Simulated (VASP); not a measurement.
# RuN2 (Pnnm) in VASP: a series of runs

RuN2 is run at these levels: r2SCAN+D3(BJ); tasks: single point.

Program: VASP 6.6.1. These are calculated values, not measurements. Logs are shortened: lines on timing, memory, paths and dates and some standing lists are left out, and cuts for length are marked.

### 1 The cell of the first run

The structure is orthorhombic, space group Pnnm (No. 58). The conventional cell has a = 4.140 Å, b = 4.964 Å, c = 2.735 Å, α = 90.00°, β = 90.00°, γ = 90.00°. Ru (site symmetry 2/m) has 6 N at 2.09 to 2.13 Å and 2 Ru at 2.74 Å within 2.8 Å. N (site symmetry m) has 1 N at 1.35 Å within 1.8 Å.

### 2 Single point, r2SCAN+D3(BJ)

POSCAR reads:

```
RuN2
1.0
    4.1404626747      0.0000000000      0.0000000000
    0.0000000000      4.9639595743      0.0000000000
    0.0000000000      0.0000000000      2.7350865112
Ru N
2 4
Direct
    0.0000000000      0.0000000000      0.0000000000
    0.5000000000      0.5000000000      0.5000000000
    0.3793930000      0.9088430000      0.5000000000
    0.1206070000      0.4088430000      0.0000000000
    0.6206070000      0.0911570000      0.5000000000
    0.8793930000      0.5911570000      0.0000000000
```

INCAR.step1 reads:

```
SYSTEM = RuN2
ALGO = Normal
EDIFF = 1E-4
ENCUT = 520
GGA = PE
ISMEAR = -1
LASPH = .TRUE.
LCHARG = .FALSE.
LREAL = .FALSE.
LWAVE = .TRUE.
NBANDS = 33
NELM = 100
PREC = Accurate
SIGMA = 0.05
```

INCAR.step2 reads:

```
SYSTEM = RuN2
ALGO = Normal
EDIFF = 1E-7
ENCUT = 520
ISIF = 2
ISMEAR = -1
ISTART = 1
IVDW = 12
LASPH = .TRUE.
LCHARG = .FALSE.
LMIXTAU = .TRUE.
LREAL = .FALSE.
LWAVE = .FALSE.
METAGGA = R2SCAN
NBANDS = 33
NELM = 100
PREC = Accurate
SIGMA = 0.05
VDW_A1 = 0.49484001
VDW_A2 = 5.73083694
VDW_S6 = 1.0
VDW_S8 = 0.78981345
```

KPOINTS reads:

```
k-points
0
G
  6 5 8
  0 0 0
```

Potentials or basis: VASP PAW PBE potentials, release 64 (Ru_pv, N).

Launch:

```bash
$ cat potpaw_PBE.64/Ru_pv/POTCAR potpaw_PBE.64/N/POTCAR > POTCAR
$ cp INCAR.step1 INCAR
$ mpirun -np 1 vasp_std > vasp.out
$ cp INCAR.step2 INCAR
$ mpirun -np 1 vasp_std > vasp.out
```

OUTCAR:

```text
SYSTEM = RuN2
   EDIFF = 1E-7
   ENCUT = 520
   ISIF = 2
   ISMEAR = -1
   ISTART = 1
   IVDW = 12
   LASPH = .TRUE.
   LREAL = .FALSE.
   METAGGA = R2SCAN
   NELM = 100
   PREC = Accurate
 IVDW          = 12

 ion  position               nearest neighbor table
   1  0.000  0.000  0.000-   4 2.09   6 2.09   5 2.13   3 2.13   3 2.13   5 2.13
   2  0.500  0.500  0.500-   3 2.09   5 2.09   4 2.13   6 2.13   4 2.13   6 2.13
   3  0.379  0.909  0.500-   5 1.35   2 2.09   1 2.13   1 2.13
   4  0.121  0.409  0.000-   6 1.35   1 2.09   2 2.13   2 2.13
   5  0.621  0.091  0.500-   3 1.35   2 2.09   1 2.13   1 2.13
   6  0.879  0.591  0.000-   4 1.35   1 2.09   2 2.13   2 2.13

  LATTYP: Found a simple orthorhombic cell.
 ALAT       =     2.7350865112
 B/A-ratio  =     1.5138324356
 C/A-ratio  =     1.8149186704

  Lattice vectors:

 A1 = (   0.0000000000,   0.0000000000,   2.7350865112)
 A2 = (   4.1404626747,   0.0000000000,   0.0000000000)
 A3 = (   0.0000000000,   4.9639595743,   0.0000000000)

Analysis of symmetry for initial positions (statically):
=====================================================================
 Subroutine PRICEL returns:
 Original cell was already a primitive cell.

 Routine SETGRP: Setting up the symmetry group for a
 simple orthorhombic supercell.

 Subroutine GETGRP returns: Found  8 space group operations
 (whereof  4 operations were pure point group operations)
 out of a pool of  8 trial point group operations.

The static configuration has the point symmetry C_2h.
 The point group associated with its full space group is D_2h.

Analysis of symmetry for dynamics (positions and initial velocities):
=====================================================================
 Subroutine PRICEL returns:
 Original cell was already a primitive cell.

 Routine SETGRP: Setting up the symmetry group for a
 simple orthorhombic supercell.

 Subroutine GETGRP returns: Found  8 space group operations
 (whereof  4 operations were pure point group operations)
 out of a pool of  8 trial point group operations.

The dynamic configuration has the point symmetry C_2h.
 The point group associated with its full space group is D_2h.

 Subroutine INISYM returns: Found  8 space group operations
 (whereof  4 operations are pure point group operations),
 and found     1 'primitive' translations

----------------------------------------------------------------------------------------

                                     Primitive cell

  volume of cell :      56.2145

  direct lattice vectors                    reciprocal lattice vectors
     4.140462675  0.000000000  0.000000000     0.241518902  0.000000000  0.000000000
     0.000000000  4.963959574  0.000000000     0.000000000  0.201452084  0.000000000
     0.000000000  0.000000000  2.735086511     0.000000000  0.000000000  0.365619148

  length of vectors
     4.140462675  4.963959574  2.735086511     0.241518902  0.201452084  0.365619148

  position of ions in fractional coordinates (direct lattice)
     0.000000000  0.000000000  0.000000000
     0.500000000  0.500000000  0.500000000
     0.379393000  0.908843000  0.500000000
     0.120607000  0.408843000  0.000000000
     0.620607000  0.091157000  0.500000000
     0.879393000  0.591157000  0.000000000

  ion indices of the primitive-cell ions
   primitive index   ion index
                 1           1
                 2           2
                 3           3
                 4           4
                 5           5
                 6           6

----------------------------------------------------------------------------------------

 KPOINTS: k-points

Automatic generation of k-mesh.
 Grid dimensions read from file:
 generate k-points for:    6    5    8

 Generating k-lattice:

  Cartesian coordinates                     Fractional coordinates (reciprocal lattice)
     0.040253150  0.000000000  0.000000000     0.166666667  0.000000000  0.000000000
     0.000000000  0.040290417  0.000000000     0.000000000  0.200000000  0.000000000
     0.000000000  0.000000000  0.045702394     0.000000000  0.000000000  0.125000000

  Length of vectors
     0.040253150  0.040290417  0.045702394

  Shift w.r.t. Gamma in fractional coordinates (k-lattice)
     0.000000000  0.000000000  0.000000000

 Subroutine IBZKPT returns following result:
 ===========================================

 Found     60 irreducible k-points:

 Following reciprocal coordinates:
            Coordinates               Weight
  0.000000  0.000000  0.000000      1.000000
  0.166667  0.000000  0.000000      2.000000
  0.333333  0.000000  0.000000      2.000000
  0.500000  0.000000  0.000000      1.000000
  0.000000  0.200000  0.000000      2.000000
  0.166667  0.200000  0.000000      4.000000
[... 16 lines left out ...]
  0.333333  0.400000  0.125000      8.000000
  0.500000  0.400000  0.125000      4.000000
 [... further k-points ...]
   k-points           NKPTS =     60   k-points in BZ     NKDIM =     60   number of bands    NBANDS=     33
   number of dos      NEDOS =    301   number of ions     NIONS =      6
   total plane-waves  NPLWV =  25600
   dimension x,y,z NGX =    32 NGY =   40 NGZ =   20
   dimension x,y,z NGXF=    64 NGYF=   80 NGZF=   40
   ions per type =               2   4
   NGX,Y,Z   is equivalent  to a cutoff of  12.85, 13.40, 12.16 a.u.
   NGXF,Y,Z  is equivalent  to a cutoff of  25.70, 26.79, 24.31 a.u.
 SYSTEM =  RuN2
   PREC   = accura    normal or accurate (medium, high low for compatibility)
   ISTART =      1    job   : 0-new  1-cont  2-samecut
   ICHARG =      0    charge: 1-file 2-atom 10-const
   ISPIN  =      1    spin polarized calculation?
   LNONCOLLINEAR =      F non collinear calculations
   LSORBIT =      F    spin-orbit coupling
   LASPH  =      T    aspherical Exc in radial PAW
   ENCUT  =  520.0 eV  38.22 Ry    6.18 a.u.   7.70  9.23  5.09*2*pi/ulx,y,z
   NELM   =    100;   NELMIN=  2; NELMDL=  0     # of ELM steps
   EDIFF  = 0.1E-06   stopping-criterion for ELM
   LREAL  =      F    real-space projection
   EDIFFG = 0.1E-05   stopping-criterion for IOM
   NSW    =      0    number of steps for IOM
   IBRION =     -1    ionic relax: 0-MD 1-quasi-New 2-CG
   NFREE  =      0    steps in history (QN), initial steepest desc. (CG)
   ISIF   =      2    stress and relaxation
   ISYM   =      2    0-nonsym 1-usesym 2-fastsym
   POTIM  = 0.5000    time-step for ionic-motion
   TEBEG  =    0.0;   TEEND  =   0.0 temperature during run
   PSTRESS=    0.0 pullay stress
   NELECT =      48.0000    total number of electrons
   NUPDOWN=      -1.0000    fix difference up-down
   EMIN   =  10.00;   EMAX   =-10.00  energy-range for DOS
   EFERMI =   0.00;   METHOD = LEGACY
   ISMEAR =    -1;   SIGMA  =   0.05  broadening in eV -4-tet -1-fermi 0-gaus
   EFERMI_NEDOS =   21; number of points for ismear=-14 and -15
   IALGO  =     38    algorithm
   IMIX   =      4    mixing-type and parameters
     AMIX     =   0.40;   BMIX     =  1.00
     AMIX_MAG =   1.60;   BMIX_MAG =  1.00
  volume/ion in A,a.u.               =       9.37        63.23
  Fermi-wavevector in a.u.,A,eV,Ry     =   1.553123  2.934977 32.819852  2.412191
  Thomas-Fermi vector in A             =   2.657399
   LORBIT       =      0    0 simple, 1 ext, 2 COOP (PROOUT), +10 PAW based schemes
   METAGGA = R2SCAN    functional components
   LHFCALC =     F    Hartree Fock is set to
   AEXX    =    0.0000 exact exchange contribution
   IVDW    =    12    specifies the selected vdW correction
   LEPSILON=     F    determine dielectric tensor
   LRPA    =     F    only Hartree local field effects (RPA)
 non-spin polarized calculation
  energy-cutoff  :      520.00
  volume of cell :       56.21
 maximum number of plane-waves:      1532
 NGX is ok and might be reduce to    32
   NGX = 15   NGY = 19   NGZ = 11

 number of electron      48.0000005 magnetization

 Free energy of the ion-electron system (eV)
  ---------------------------------------------------
  ext. energy  EPLUGINS =         0.00000000
  ---------------------------------------------------
  free energy    TOTEN  =       -85.92011566 eV

  energy without entropy =      -85.90218739  energy(sigma->0) =      -85.91115152

 E-fermi :   8.8237     XC(G=0): -13.9437

 val. band max:        8.8166262847   @ k =   0.0000   0.2000   0.3750
 cond. band min:       8.8476710257   @ k =   0.0000   0.2000   0.1250
 fundamental gap:      0.0310447411
 Fermi energy:         8.8237276113

 k-point     1 :       0.0000    0.0000    0.0000
  band No.  band energies     occupation
      1     -35.1752      2.00000
      2     -35.1613      2.00000
      3     -35.1551      2.00000
      4     -35.1364      2.00000
      5     -34.9163      2.00000
      6     -34.8700      2.00000
[... 25 lines left out ...]
     32      17.4931      0.00000
     33      17.7546      0.00000

 k-point     2 :       0.1667    0.0000    0.0000
  band No.  band energies     occupation
      1     -35.1741      2.00000
      2     -35.1621      2.00000
      3     -35.1552      2.00000
      4     -35.1384      2.00000
      5     -34.9146      2.00000
      6     -34.8740      2.00000
[... 25 lines left out ...]
     32      17.8536      0.00000
     33      17.9159      0.00000

 k-point     3 :       0.3333    0.0000    0.0000
  band No.  band energies     occupation
      1     -35.1713      2.00000
      2     -35.1644      2.00000
      3     -35.1541      2.00000
      4     -35.1439      2.00000
      5     -34.9086      2.00000
      6     -34.8845      2.00000
[... 25 lines left out ...]
     32      17.9106      0.00000
     33      18.0705      0.00000

 k-point     4 :       0.5000    0.0000    0.0000
  band No.  band energies     occupation
      1     -35.1677      2.00000
      2     -35.1677      2.00000
      3     -35.1501      2.00000
      4     -35.1501      2.00000
      5     -34.8976      2.00000
      6     -34.8976      2.00000
[... 25 lines left out ...]
     32      17.1501      0.00000
     33      17.9130      0.00000

 k-point     5 :       0.0000    0.2000    0.0000
  band No.  band energies     occupation
      1     -35.1738      2.00000
      2     -35.1627      2.00000
      3     -35.1524      2.00000
      4     -35.1371      2.00000
      5     -34.9136      2.00000
      6     -34.8760      2.00000
[... 604 lines left out ...]
 k-point    22 :       0.1667    0.4000    0.1250
  band No.  band energies     occupation
      1     -35.2475      2.00000
      2     -35.2442      2.00000
      3     -35.1379      2.00000
      4     -35.1325      2.00000
      5     -34.8942      2.00000
      6     -34.8825      2.00000
[... 25 lines left out ...]
     32      17.9057      0.00000
     33      17.9232      0.00000

 k-point    23 :       0.3333    0.4000    0.1250
  band No.  band energies     occupation
      1     -35.2462      2.00000
      2     -35.2443      2.00000
      3     -35.1433      2.00000
      4     -35.1396      2.00000
      5     -34.8897      2.00000
      6     -34.8827      2.00000
[... 25 lines left out ...]
     32      17.9111      0.00000
     33      17.9137      0.00000

 k-point    24 :       0.5000    0.4000    0.1250
  band No.  band energies     occupation
      1     -35.2450      2.00000
      2     -35.2450      2.00000
      3     -35.1446      2.00000
      4     -35.1446      2.00000
      5     -34.8852      2.00000
      6     -34.8852      2.00000
[... 25 lines left out ...]
     32      17.9101      0.00000
     33      18.4025      0.00000

 [... further k-points ...]

------------------------ aborting loop because EDIFF is reached ----------------------------------------

 Edisp (eV)   -0.81777

 E8    (eV) :    -0.2320

  FORCE on cell =-STRESS in cart. coord.  units (eV):
  Direction    XX          YY          ZZ          XY          YZ          ZX
  --------------------------------------------------------------------------------------
  -------------------------------------------------------------------------------------
  Total      -6.08161    -5.83636    -3.82556     0.00000     0.00000     0.00000
  in kB    -173.33295  -166.34300  -109.03292     0.00000     0.00000     0.00000
  external pressure =     -149.57 kB  Pullay stress =        0.00 kB

 VOLUME and BASIS-vectors are now :
 -----------------------------------------------------------------------------
  energy-cutoff  :      520.00
  volume of cell :       56.21
      direct lattice vectors                 reciprocal lattice vectors
     4.140462675  0.000000000  0.000000000     0.241518902  0.000000000  0.000000000
     0.000000000  4.963959574  0.000000000     0.000000000  0.201452084  0.000000000
     0.000000000  0.000000000  2.735086511     0.000000000  0.000000000  0.365619148

 POSITION                                       TOTAL-FORCE (eV/Angst)
 -----------------------------------------------------------------------------------
      0.00000      0.00000      0.00000         0.000000      0.000000      0.000000
      2.07023      2.48198      1.36754         0.000000      0.000000      0.000000
      1.57086      4.51146      1.36754         0.087243      0.267326     -0.000000
      0.49937      2.02948      0.00000        -0.087243      0.267326      0.000000
      2.56960      0.45250      1.36754        -0.087243     -0.267326      0.000000
      3.64109      2.93448      0.00000         0.087243     -0.267326     -0.000000
 -----------------------------------------------------------------------------------
    total drift:                               -0.000000     -0.000000     -0.000000

  FREE ENERGIE OF THE ION-ELECTRON SYSTEM (eV)
  ---------------------------------------------------
  free  energy   TOTEN  =       -86.7378899777 eV

  energy  without entropy=      -86.7199617116  energy(sigma->0) =      -86.72892584
```

It took 2.1 min on 1 thread of Intel Xeon 6975P-C (Granite Rapids), shared host; peak memory 0.23 GiB.

Results:

- Free energy: -86.7379 eV
- Pressure: -15.0 GPa
- Largest force: 0.281 eV/Å
- Band gap on the k mesh: zero (bands 24 and 25 overlap by 0.92 eV)
- Dispersion energy per atom: -0.136 eV

Forces on the atoms (eV/Å):
```
Ru   0.000  0.000  0.000
Ru   0.000  0.000  0.000
N    0.087  0.267  0.000
N   -0.087  0.267  0.000
N   -0.087 -0.267  0.000
N    0.087 -0.267  0.000
```

Levels at points of the mesh, in eV from the Fermi level:
| k point | band 20 | band 21 | band 22 | band 23 | band 24 | band 25 | band 26 | band 27 | band 28 | band 29 |
| --- | --- | --- | --- | --- | --- | --- | --- | --- | --- | --- |
| (0.00, 0.00, 0.00) | -2.56 | -2.12 | -1.62 | -1.05 | -0.33 | -0.23 | 0.12 | 4.30 | 5.51 | 5.60 |
| (0.50, 0.00, 0.00) | -2.13 | -0.73 | -0.73 | -0.38 | -0.38 | 2.11 | 2.11 | 2.72 | 2.72 | 4.78 |
| (0.00, 0.00, 0.50) | -2.37 | -0.75 | -0.75 | 0.66 | 0.66 | 1.69 | 1.69 | 3.27 | 3.27 | 4.59 |
| (0.50, 0.00, 0.50) | -3.62 | -1.82 | -1.82 | -0.56 | -0.56 | 2.41 | 2.41 | 4.54 | 4.54 | 6.89 |

Caveat: the cell stands under tension; the PAW data sets were made with another functional, which shifts forces and pressure a little.

### 3 Single point, r2SCAN+D3(BJ)

This run uses another cell than the first one, of 9.55 Å³/atom.

POSCAR: that of step 2 with these lines changed.

```diff
@@ -2,5 +2,5 @@
 1.0
-    4.1404626747      0.0000000000      0.0000000000
-    0.0000000000      4.9639595743      0.0000000000
-    0.0000000000      0.0000000000      2.7350865112
+    4.1673495493      0.0000000000      0.0000000000
+    0.0000000000      4.9961939812      0.0000000000
+    0.0000000000      0.0000000000      2.7528473108
 Ru N
```

INCAR.step1 reads:

```
SYSTEM = RuN2
PREC = Accurate
ENCUT = 520
ISMEAR = -1
SIGMA = 0.05
LREAL = .FALSE.
LASPH = .TRUE.
NELM = 100
NBANDS = 33
GGA = PE
ALGO = Normal
EDIFF = 1E-4
LWAVE = .TRUE.
LCHARG = .FALSE.
```

INCAR.step2 reads:

```
SYSTEM = RuN2
PREC = Accurate
ENCUT = 520
EDIFF = 1E-7
ISMEAR = -1
SIGMA = 0.05
LREAL = .FALSE.
LASPH = .TRUE.
NELM = 100
ALGO = Normal
ISIF = 2
LWAVE = .FALSE.
LCHARG = .TRUE.
METAGGA = R2SCAN
LMIXTAU = .TRUE.
IVDW = 12
VDW_S6 = 1.0
VDW_S8 = 0.78981345
VDW_A1 = 0.49484001
VDW_A2 = 5.73083694
LELF = .TRUE.
LVHAR = .TRUE.
NBANDS = 33
ISTART = 1
```

KPOINTS reads:

```
regular mesh
0
G
  6 5 8
  0 0 0
```

Potentials or basis: VASP PAW PBE potentials, release 64 (Ru_pv, N).

Launch:

```bash
$ cat potpaw_PBE.64/Ru_pv/POTCAR potpaw_PBE.64/N/POTCAR > POTCAR
$ cp INCAR.step1 INCAR
$ mpirun -np 1 vasp_std > vasp.out
$ cp INCAR.step2 INCAR
$ mpirun -np 1 vasp_std > vasp.out
```

Run time: 2.3 min. Hardware: 1 thread of Intel Xeon 6975P-C (Granite Rapids), shared host; peak memory 0.23 GiB.

The run converged. Its results:

| Item | Value |
| --- | --- |
| Free energy | -86.6188 eV |
| Pressure | -20.1 GPa |
| Largest force | 0.478 eV/Å |
| Band gap on the k mesh | zero (bands 24 and 25 overlap by 0.91 eV) |
| Dispersion energy per atom | -0.134 eV |

Forces on the atoms (eV/Å):
```
Ru   0.000  0.000  0.000
Ru   0.000  0.000  0.000
N    0.234  0.417  0.000
N   -0.234  0.417  0.000
N   -0.234 -0.417  0.000
N    0.234 -0.417  0.000
```

Stress tensor (GPa, compression positive):
```
-23.27   0.00   0.00
  0.00 -22.17   0.00
  0.00   0.00 -14.88
```

Levels at points of the mesh, in eV from the Fermi level:
```csv
k point,band 20,band 21,band 22,band 23,band 24,band 25,band 26,band 27,band 28,band 29
"(0.00, 0.00, 0.00)",-2.49,-2.06,-1.57,-1.02,-0.32,-0.22,0.11,4.16,5.39,5.47
"(0.50, 0.00, 0.00)",-2.09,-0.70,-0.70,-0.37,-0.37,2.06,2.06,2.67,2.67,4.66
"(0.00, 0.00, 0.50)",-2.32,-0.72,-0.72,0.65,0.65,1.64,1.64,3.16,3.16,4.48
"(0.50, 0.00, 0.50)",-3.53,-1.76,-1.76,-0.55,-0.55,2.33,2.33,4.40,4.40,6.73
```

Caveat: the cell stands under tension; the PAW data sets were made with another functional, which shifts forces and pressure a little.
